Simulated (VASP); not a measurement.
# CaF2 (Fluorite): F into a neighbouring F vacancy, part 5 of 6

Aim: the barrier for one hop in CaF2 (Fluorite): F into a neighbouring F vacancy. The start is a cell from a database of measured crystal structures.

VASP 6.6.1; PBEsol; plane waves and PAW (Ca_pv, F).

So far. Step 3 (Relax the start): The run ended after 12 ionic steps, 1.248 eV below its first step, once the forces on the free atoms met EDIFFG = -0.05. Step 4 (Relax the end): The run ended after 12 ionic steps, 1.326 eV below its first step, once the forces on the free atoms met EDIFFG = -0.05.

### 5. Nudged elastic band

Images on a straight line between the ends relax across the path, while springs keep them spaced along it.

This cell carries charge +1, set by NELECT and balanced by a uniform background.

Contents of INCAR:

```
SYSTEM = Ca12F23
PREC = Normal
ENCUT = 400
EDIFF = 1E-05
NELM = 120
ISMEAR = 0
SIGMA = 0.05
LREAL = Auto
ALGO = Fast
GGA = PS
NELECT = 256
LWAVE = .FALSE.
LCHARG = .FALSE.
NCORE = 2
IMAGES = 3
SPRING = -5
IBRION = 1
POTIM = 0.3
NSW = 50
EDIFFG = -0.05
ISYM = 0
ISIF = 0
```

Contents of POSCAR:

```
Ca12F23
1.0
    0.0000000000      5.4137210120      5.4137210120
    5.4137210120      0.0000000000      5.4137210120
    8.1205815180      8.1205815180      0.0000000000
Ca F
12 23
Direct
    0.0004493421      0.0005082776      0.0015613888
    0.0030552495      0.0029393087      0.3275400874
    0.0006379861      0.0007565182      0.6666357534
    0.9990876071      0.4965398119      0.0019910797
    0.9808486303      0.5049052672      0.3392104504
    0.0040904511      0.4984701517      0.6635695861
    0.4965333400      0.9988794613      0.0019246856
    0.5046751464      0.9811679048      0.3392319626
    0.4984363875      0.0041537317      0.6635054205
    0.5096616989      0.5097726068      0.9810623122
    0.5054748375      0.5055205214      0.3385147537
    0.4958858693      0.4960529930      0.6719864565
    0.3749729110      0.3751968393      0.5855193900
    0.3741069832      0.3741020818      0.9154721610
    0.3759497000      0.8728704045      0.2517009736
    0.3737449883      0.8719810699      0.5851244776
    0.3742338427      0.8789280286      0.9135780068
    0.8729062865      0.3760003651      0.2516842665
    0.8718045150      0.3740779531      0.5850387700
    0.8789798529      0.3743558873      0.9134255391
    0.8729911978      0.8728430716      0.2520403632
    0.8831404459      0.8829123142      0.5681297896
    0.8665476791      0.8665546300      0.9338512669
    0.1244653823      0.1244643258      0.0838996271
    0.1459289748      0.1459095150      0.4029998213
    0.1223546608      0.1223309013      0.7511099233
    0.1477669357      0.6028533880      0.0973734248
    0.1464069438      0.6031443593      0.4028623970
    0.1174381588      0.6301517207      0.7517093788
    0.6033681510      0.1476754995      0.0974591098
    0.6032894958      0.1463367712      0.4030150522
    0.6300572480      0.1174229735      0.7515938223
    0.6030544195      0.6030729305      0.0972378391
    0.6219907820      0.6218477556      0.4222713282
    0.6304947661      0.6307089036      0.7427087068
```

Contents of KPOINTS:

```
Automatic mesh
0
Gamma
2 2 1
0 0 0
```

Contents of 00/POSCAR:

```
Ca12F23
1.0
    0.0000000000      5.4137210120      5.4137210120
    5.4137210120      0.0000000000      5.4137210120
    8.1205815180      8.1205815180      0.0000000000
Ca F
12 23
Direct
    0.0004493421      0.0005082776      0.0015613888
    0.0030552495      0.0029393087      0.3275400874
    0.0006379861      0.0007565182      0.6666357534
    0.9990876071      0.4965398119      0.0019910797
    0.9808486303      0.5049052672      0.3392104504
    0.0040904511      0.4984701517      0.6635695861
    0.4965333400      0.9988794613      0.0019246856
    0.5046751464      0.9811679048      0.3392319626
    0.4984363875      0.0041537317      0.6635054205
    0.5096616989      0.5097726068      0.9810623122
    0.5054748375      0.5055205214      0.3385147537
    0.4958858693      0.4960529930      0.6719864565
    0.3749729110      0.3751968393      0.5855193900
    0.3741069832      0.3741020818      0.9154721610
    0.3759497000      0.8728704045      0.2517009736
    0.3737449883      0.8719810699      0.5851244776
    0.3742338427      0.8789280286      0.9135780068
    0.8729062865      0.3760003651      0.2516842665
    0.8718045150      0.3740779531      0.5850387700
    0.8789798529      0.3743558873      0.9134255391
    0.8729911978      0.8728430716      0.2520403632
    0.8831404459      0.8829123142      0.5681297896
    0.8665476791      0.8665546300      0.9338512669
    0.1244653823      0.1244643258      0.0838996271
    0.1459289748      0.1459095150      0.4029998213
    0.1223546608      0.1223309013      0.7511099233
    0.1477669357      0.6028533880      0.0973734248
    0.1464069438      0.6031443593      0.4028623970
    0.1174381588      0.6301517207      0.7517093788
    0.6033681510      0.1476754995      0.0974591098
    0.6032894958      0.1463367712      0.4030150522
    0.6300572480      0.1174229735      0.7515938223
    0.6030544195      0.6030729305      0.0972378391
    0.6219907820      0.6218477556      0.4222713282
    0.6304947661      0.6307089036      0.7427087068
```

Contents of 01/POSCAR:

```
Ca12F23
1.0
    0.0000000000      5.4137210120      5.4137210120
    5.4137210120      0.0000000000      5.4137210120
    8.1205815180      8.1205815180      0.0000000000
Ca F
12 23
Direct
    0.0010468908      0.0012684222      0.0000050630
    0.0006743686      0.0006395676      0.3278518752
   -0.0023586725     -0.0019189416      0.6715358133
    0.9993989054      0.4963004239      0.0024250202
    0.9842350050      0.5081855989      0.3364446335
    0.0035490054      0.4990336155      0.6640365290
    0.4960535629      0.9994733836      0.0023919757
    0.5080565143      0.9845412238      0.3364340763
    0.4987012690      0.0039637932      0.6639619760
    0.5067679887      0.5070686123      0.9859418480
    0.5030903392      0.5033211613      0.3388261189
    0.4963921256      0.4969006382      0.6704268030
    0.3747790450      0.3752201650      0.5849622313
    0.3746243449      0.3748739064      0.9157046840
    0.3700176933      0.8787352416      0.2549472072
    0.3679625095      0.8781742638      0.5812447043
    0.3760145805      0.8766388528      0.9140822758
    0.8787080458      0.3702047416      0.2548563815
    0.8776784582      0.3686546214      0.5812609641
    0.8763784270      0.3763151312      0.9140240706
    0.8739820023      0.8739596752      0.2502913330
    0.8861880882      0.8862770362      0.5686668939
    0.8669444804      0.8671823345      0.9315561985
    0.1242668191      0.1244388119      0.0833858481
    0.1977945591      0.1977766358      0.3683052647
    0.1229303824      0.1231975864      0.7512518642
    0.1420735642      0.6090351805      0.0935901899
    0.1405736881      0.6089118688      0.4060557628
    0.1190562590      0.6277995246      0.7522766035
    0.6092247687      0.1421890690      0.0936408339
    0.6089797424      0.1406198600      0.4061312442
    0.6274029356      0.1194367444      0.7521489622
    0.6061726091      0.6065849588      0.0977199461
    0.6230300629      0.6229890197      0.4205089404
    0.6307865472      0.6313699221      0.7404462264
```

Contents of 02/POSCAR:

```
Ca12F23
1.0
    0.0000000000      5.4137210120      5.4137210120
    5.4137210120      0.0000000000      5.4137210120
    8.1205815180      8.1205815180      0.0000000000
Ca F
12 23
Direct
    0.0016444395      0.0020285669     -0.0015512629
   -0.0017065123     -0.0016601735      0.3281636629
   -0.0053553312     -0.0045944015      0.6764358732
    0.9997102036      0.4960610358      0.0028589606
    0.9876213797      0.5114659306      0.3336788166
    0.0030075598      0.4995970794      0.6645034720
    0.4955737858      1.0000673058      0.0028592658
    0.5114378822      0.9879145428      0.3336361900
    0.4989661506      0.0037738548      0.6644185314
    0.5038742784      0.5043646178      0.9908213838
    0.5007058409      0.5011218012      0.3391374842
    0.4968983818      0.4977482835      0.6688671494
    0.3745851789      0.3752434906      0.5844050726
    0.3751417066      0.3756457310      0.9159372070
    0.3640856866      0.8846000786      0.2581934409
    0.3621800306      0.8843674577      0.5773649310
    0.3777953182      0.8743496770      0.9145865448
    0.8845098050      0.3644091180      0.2580284966
    0.8835524015      0.3632312897      0.5774831582
    0.8737770012      0.3782743750      0.9146226022
    0.8749728068      0.8750762788      0.2485423027
    0.8892357304      0.8896417582      0.5692039982
    0.8673412818      0.8678100390      0.9292611300
    0.1240682558      0.1244132980      0.0828720691
    0.2496601434      0.2496437566      0.3336107081
    0.1235061040      0.1240642715      0.7513938052
    0.1363801928      0.6152169730      0.0898069550
    0.1347404324      0.6146793783      0.4092491286
    0.1206743591      0.6254473286      0.7528438282
    0.6150813864      0.1367026386      0.0898225580
    0.6146699890      0.1349029488      0.4092474362
    0.6247486232      0.1214505154      0.7527041020
    0.6092907988      0.6100969871      0.0982020530
    0.6240693438      0.6241302838      0.4187465526
    0.6310783284      0.6320309406      0.7381837459
```

Contents of 03/POSCAR:

```
Ca12F23
1.0
    0.0000000000      5.4137210120      5.4137210120
    5.4137210120      0.0000000000      5.4137210120
    8.1205815180      8.1205815180      0.0000000000
Ca F
12 23
Direct
    0.0022419882      0.0027887116     -0.0031075887
   -0.0040873931     -0.0039599146      0.3284754506
   -0.0083519898     -0.0072698613      0.6813359331
    1.0000215019      0.4958216478      0.0032929010
    0.9910077544      0.5147462623      0.3309129996
    0.0024661141      0.5001605432      0.6649704149
    0.4950940087      1.0006612281      0.0033265558
    0.5148192501      0.9912878617      0.3308383038
    0.4992310321      0.0035839164      0.6648750869
    0.5009805682      0.5016606232      0.9957009196
    0.4983213426      0.4989224411      0.3394488494
    0.4974046380      0.4985959288      0.6673074958
    0.3743913128      0.3752668163      0.5838479140
    0.3756590682      0.3764175557      0.9161697299
    0.3581536799      0.8904649156      0.2614396746
    0.3563975518      0.8905606516      0.5734851576
    0.3795760560      0.8720605011      0.9150908137
    0.8903115642      0.3586134945      0.2612006116
    0.8894263448      0.3578079580      0.5737053524
    0.8711755753      0.3802336188      0.9152211338
    0.8759636113      0.8761928823      0.2467932724
    0.8922833727      0.8930064802      0.5697411026
    0.8677380832      0.8684377434      0.9269660616
    0.1238696926      0.1243877842      0.0823582901
    0.3015257276      0.3015108775      0.2989161514
    0.1240818257      0.1249309566      0.7515357461
    0.1306868213      0.6213987655      0.0860237202
    0.1289071766      0.6204468878      0.4124424945
    0.1222924592      0.6230951325      0.7534110528
    0.6209380041      0.1312162081      0.0860042822
    0.6203602355      0.1291860375      0.4123636282
    0.6220943109      0.1234642864      0.7532592419
    0.6124089884      0.6136090155      0.0986841600
    0.6251086248      0.6252715480      0.4169841647
    0.6313701095      0.6326919592      0.7359212654
```

Contents of 04/POSCAR:

```
Ca12F23
1.0
    0.0000000000      5.4137210120      5.4137210120
    5.4137210120      0.0000000000      5.4137210120
    8.1205815180      8.1205815180      0.0000000000
Ca F
12 23
Direct
    0.0028395369      0.0035488562     -0.0046639145
   -0.0064682740     -0.0062596557      0.3287872384
   -0.0113486484     -0.0099453211      0.6862359930
    1.0003328002      0.4955822598      0.0037268415
    0.9943941291      0.5180265940      0.3281471827
    0.0019246685      0.5007240070      0.6654373578
    0.4946142316      1.0012551504      0.0037938459
    0.5182006180      0.9946611807      0.3280404175
    0.4994959136      0.0033939779      0.6653316424
    0.4980868580      0.4989566287      1.0005804554
    0.4959368443      0.4967230810      0.3397602146
    0.4979108943      0.4994435740      0.6657478423
    0.3741974468      0.3752901420      0.5832907553
    0.3761764299      0.3771893803      0.9164022529
    0.3522216732      0.8963297527      0.2646859082
    0.3506150729      0.8967538455      0.5696053843
    0.3813567938      0.8697713253      0.9155950827
    0.8961133235      0.3528178710      0.2643727266
    0.8953002880      0.3523846263      0.5699275465
    0.8685741494      0.3821928627      0.9158196653
    0.8769544158      0.8773094859      0.2450442422
    0.8953310150      0.8963712022      0.5702782069
    0.8681348845      0.8690654479      0.9246709932
    0.1236711294      0.1243622703      0.0818445111
    0.3533913119      0.3533779983      0.2642215948
    0.1246575473      0.1257976417      0.7516776870
    0.1249934499      0.6275805580      0.0822404853
    0.1230739209      0.6262143973      0.4156358603
    0.1239105594      0.6207429364      0.7539782775
    0.6267946218      0.1257297776      0.0821860063
    0.6260504821      0.1234691263      0.4154798202
    0.6194399985      0.1254780573      0.7538143818
    0.6155271780      0.6171210438      0.0991662670
    0.6261479057      0.6264128121      0.4152217769
    0.6316618906      0.6333529777      0.7336587850
```

Potentials, in the order of the species: Ca_pv and F (PBE family, release 64).

Command:

```sh
$ mpirun -np 6 vasp_std
```

What it wrote:

```text
[banner, memory and clock lines left out]
running    6 mpi-ranks, on    1 nodes
 each image running on    2 cores
 distrk:  each k-point on    2 cores,    1 groups
 distr:  one band on    2 cores,    1 groups

 POSCAR found type information on POSCAR CaF
 01/POSCAR found :  2 types and      35 ions
 [... a notice as in an earlier step ...]

 LDA part: xc-table for (Slater+PW92), standard interpolation
 POSCAR found type information on POSCAR CaF
 00/POSCAR found :  2 types and      35 ions
 POSCAR found type information on POSCAR CaF
 04/POSCAR found :  2 types and      35 ions
 [... a notice as in an earlier step ...]

 POSCAR, INCAR and KPOINTS ok, starting setup
 FFT: planning ... GRIDC
 FFT: planning ... GRID_SOFT
 FFT: planning ... GRID
 WAVECAR not read
 entering main loop
       N       E                     dE             d eps       ncg     rms          rms(c)
DAV:   1     0.537291647870E+04    0.53729E+04   -0.63764E+04  1256   0.232E+03
DAV:   2     0.209594944587E+04   -0.32770E+04   -0.31347E+04  1224   0.730E+02
DAV:   3     0.416752420296E+03   -0.16792E+04   -0.16274E+04  1600   0.362E+02
DAV:   4    -0.177447562218E+03   -0.59420E+03   -0.58218E+03  1832   0.203E+02
BRMIX: very serious problems
 the old and the new charge density differ
 old charge density:   257.00000 new  256.00003
DAV:   5    -0.222354966154E+03   -0.44907E+02   -0.44760E+02  1864   0.642E+01BRMIX: very serious problems
 the old and the new charge density differ
 old charge density:   257.00000 new  256.00000
    0.198E+01
BRMIX: very serious problems
 the old and the new charge density differ
 old charge density:   257.00000 new  256.00001
RMM:   6    -0.211756310832E+03    0.10599E+02   -0.46088E+01  1868   0.194E+01    0.788E+00
RMM:   7    -0.211921669783E+03   -0.16536E+00   -0.57929E+00  1967   0.657E+00    0.544E+00
RMM:   8    -0.212123956478E+03   -0.20229E+00   -0.12599E+00  1907   0.451E+00    0.153E+00
RMM:   9    -0.212095425246E+03    0.28531E-01   -0.24856E-01  1992   0.151E+00    0.705E-01
RMM:  10    -0.212151235561E+03   -0.55810E-01   -0.49890E-01  1942   0.176E+00    0.116E+00
RMM:  11    -0.212121738854E+03    0.29497E-01   -0.93229E-02  1861   0.101E+00    0.347E-01
RMM:  12    -0.212123456928E+03   -0.17181E-02   -0.48333E-02  1991   0.552E-01    0.107E-01
RMM:  13    -0.212123738174E+03   -0.28125E-03   -0.53291E-03  1902   0.213E-01    0.658E-02
RMM:  14    -0.212124225255E+03   -0.48708E-03   -0.47385E-03  1936   0.148E-01    0.881E-02
RMM:  15    -0.212124176513E+03    0.48742E-04   -0.17953E-03  1887   0.970E-02    0.247E-02
WARNING in EDDRMM: call to ZHEGV failed, returncode =   6  3    106
WARNING in EDDRMM: call to ZHEGV failed, returncode =   8  4    106
RMM:  16    -0.212124259530E+03   -0.83017E-04   -0.10537E-03  1622   0.644E-02    0.203E-02
RMM:  17    -0.212124287909E+03   -0.28379E-04   -0.34712E-04  1508   0.409E-02    0.225E-02
RMM:  18    -0.212124308018E+03   -0.20108E-04   -0.20650E-04  1482   0.258E-02    0.297E-02
RMM:  19    -0.212124304447E+03    0.35706E-05   -0.12080E-04  1502   0.274E-02    0.167E-02
WARNING in EDDRMM: call to ZHEGV failed, returncode =   6  3     75
RMM:  20    -0.212124309090E+03   -0.46428E-05   -0.61238E-05  1326   0.176E-02
   1 F= -.21212431E+03 E0= -.21212431E+03  d E =-.212124E+03
 BRION: g(F)=  0.304E+00 g(S)=  0.000E+00
 bond charge predicted
       N       E                     dE             d eps       ncg     rms          rms(c)
DAV:   1    -0.212139215796E+03   -0.14911E-01   -0.43067E+00  1856   0.914E+00    0.406E-01
RMM:   2    -0.212162189191E+03   -0.22973E-01   -0.24284E-01  1794   0.195E+00    0.189E-01
RMM:   3    -0.212170572257E+03   -0.83831E-02   -0.84853E-02  1934   0.836E-01    0.117E-01
WARNING in EDDRMM: call to ZHEGV failed, returncode =   6  3    103
RMM:   4    -0.212172173409E+03   -0.16012E-02   -0.15991E-02  2003   0.277E-01    0.109E-01
RMM:   5    -0.212172246615E+03   -0.73206E-04   -0.13035E-03  1956   0.934E-02    0.604E-02
RMM:   6    -0.212172249488E+03   -0.28731E-05   -0.65194E-04  1911   0.770E-02    0.413E-02
WARNING in EDDRMM: call to ZHEGV failed, returncode =   6  3    124
RMM:   7    -0.212172251930E+03   -0.24411E-05   -0.13326E-04  1589   0.280E-02    0.174E-02
WARNING in EDDRMM: call to ZHEGV failed, returncode =   8  4    117
RMM:   8    -0.212172248564E+03    0.33658E-05   -0.79821E-05  1551   0.368E-02
   2 F= -.21217225E+03 E0= -.21217225E+03  d E =-.479395E-01
[...]
WARNING in EDDRMM: call to ZHEGV failed, returncode =   8  4     86
[...]
WARNING in EDDRMM: call to ZHEGV failed, returncode =   6  3     86
[... from here on, the cycles between the ionic steps are left out ...]
   3 F= -.21219293E+03 E0= -.21219293E+03  d E =-.206796E-01
   4 F= -.21219980E+03 E0= -.21219980E+03  d E =-.686741E-02
   5 F= -.21221017E+03 E0= -.21221017E+03  d E =-.103718E-01
   6 F= -.21221338E+03 E0= -.21221338E+03  d E =-.320853E-02
[...]
WARNING in EDDRMM: call to ZHEGV failed, returncode =   6  3    107
   7 F= -.21221893E+03 E0= -.21221893E+03  d E =-.555071E-02
   8 F= -.21222139E+03 E0= -.21222139E+03  d E =-.245846E-02
 BRION: g(F)=  0.176E-02 g(S)=  0.000E+00
 BRIONS problems: POTIM should be increased
 retain N=  1 mean eig=11.77
 eig:  11.770
 bond charge predicted
       N       E                     dE             d eps       ncg     rms          rms(c)
DAV:   1    -0.212210842197E+03    0.10537E-01   -0.29916E+00  1408   0.602E+00    0.285E-01
RMM:   2    -0.212221225890E+03   -0.10384E-01   -0.10756E-01  1789   0.146E+00    0.658E-02
RMM:   3    -0.212223243574E+03   -0.20177E-02   -0.20060E-02  1728   0.500E-01    0.592E-02
RMM:   4    -0.212223625243E+03   -0.38167E-03   -0.39728E-03  2004   0.201E-01    0.699E-02
RMM:   5    -0.212223623674E+03    0.15685E-05   -0.38093E-04  1861   0.495E-02    0.476E-02
RMM:   6    -0.212223602637E+03    0.21038E-04   -0.26045E-04  1795   0.505E-02    0.333E-02
RMM:   7    -0.212223609939E+03   -0.73025E-05   -0.63466E-05  1238   0.227E-02
   9 F= -.21222361E+03 E0= -.21222361E+03  d E =-.222486E-02
 BRION: g(F)=  0.127E-02 g(S)=  0.000E+00
 BRIONS problems: POTIM should be increased
 retain N=  1 mean eig=12.45
 eig:  12.445
 reached required accuracy - stopping structural energy minimisation
```

Wall time 9.3 min (6 MPI ranks of AMD EPYC 9R14 (Zen 4), shared host); peak memory 1.5 GiB; 56 min of CPU time.

(Continued in part 6 of 6.)

[Lines on the potential files, build, host, timing and source positions are cut from VASP's logs without a mark.]

[Logs are printed without paths, hosts, clocks, repeated set-up lines and the standing remarks that a program may print on its own settings, such as how far it seeks lower states.]

[Hosts, paths, dates, database ids (printed as entryN), source tags and the programs' standing remarks are cut or masked in the printed files.]

[Runs that stopped without an error message from VASP are left out.]
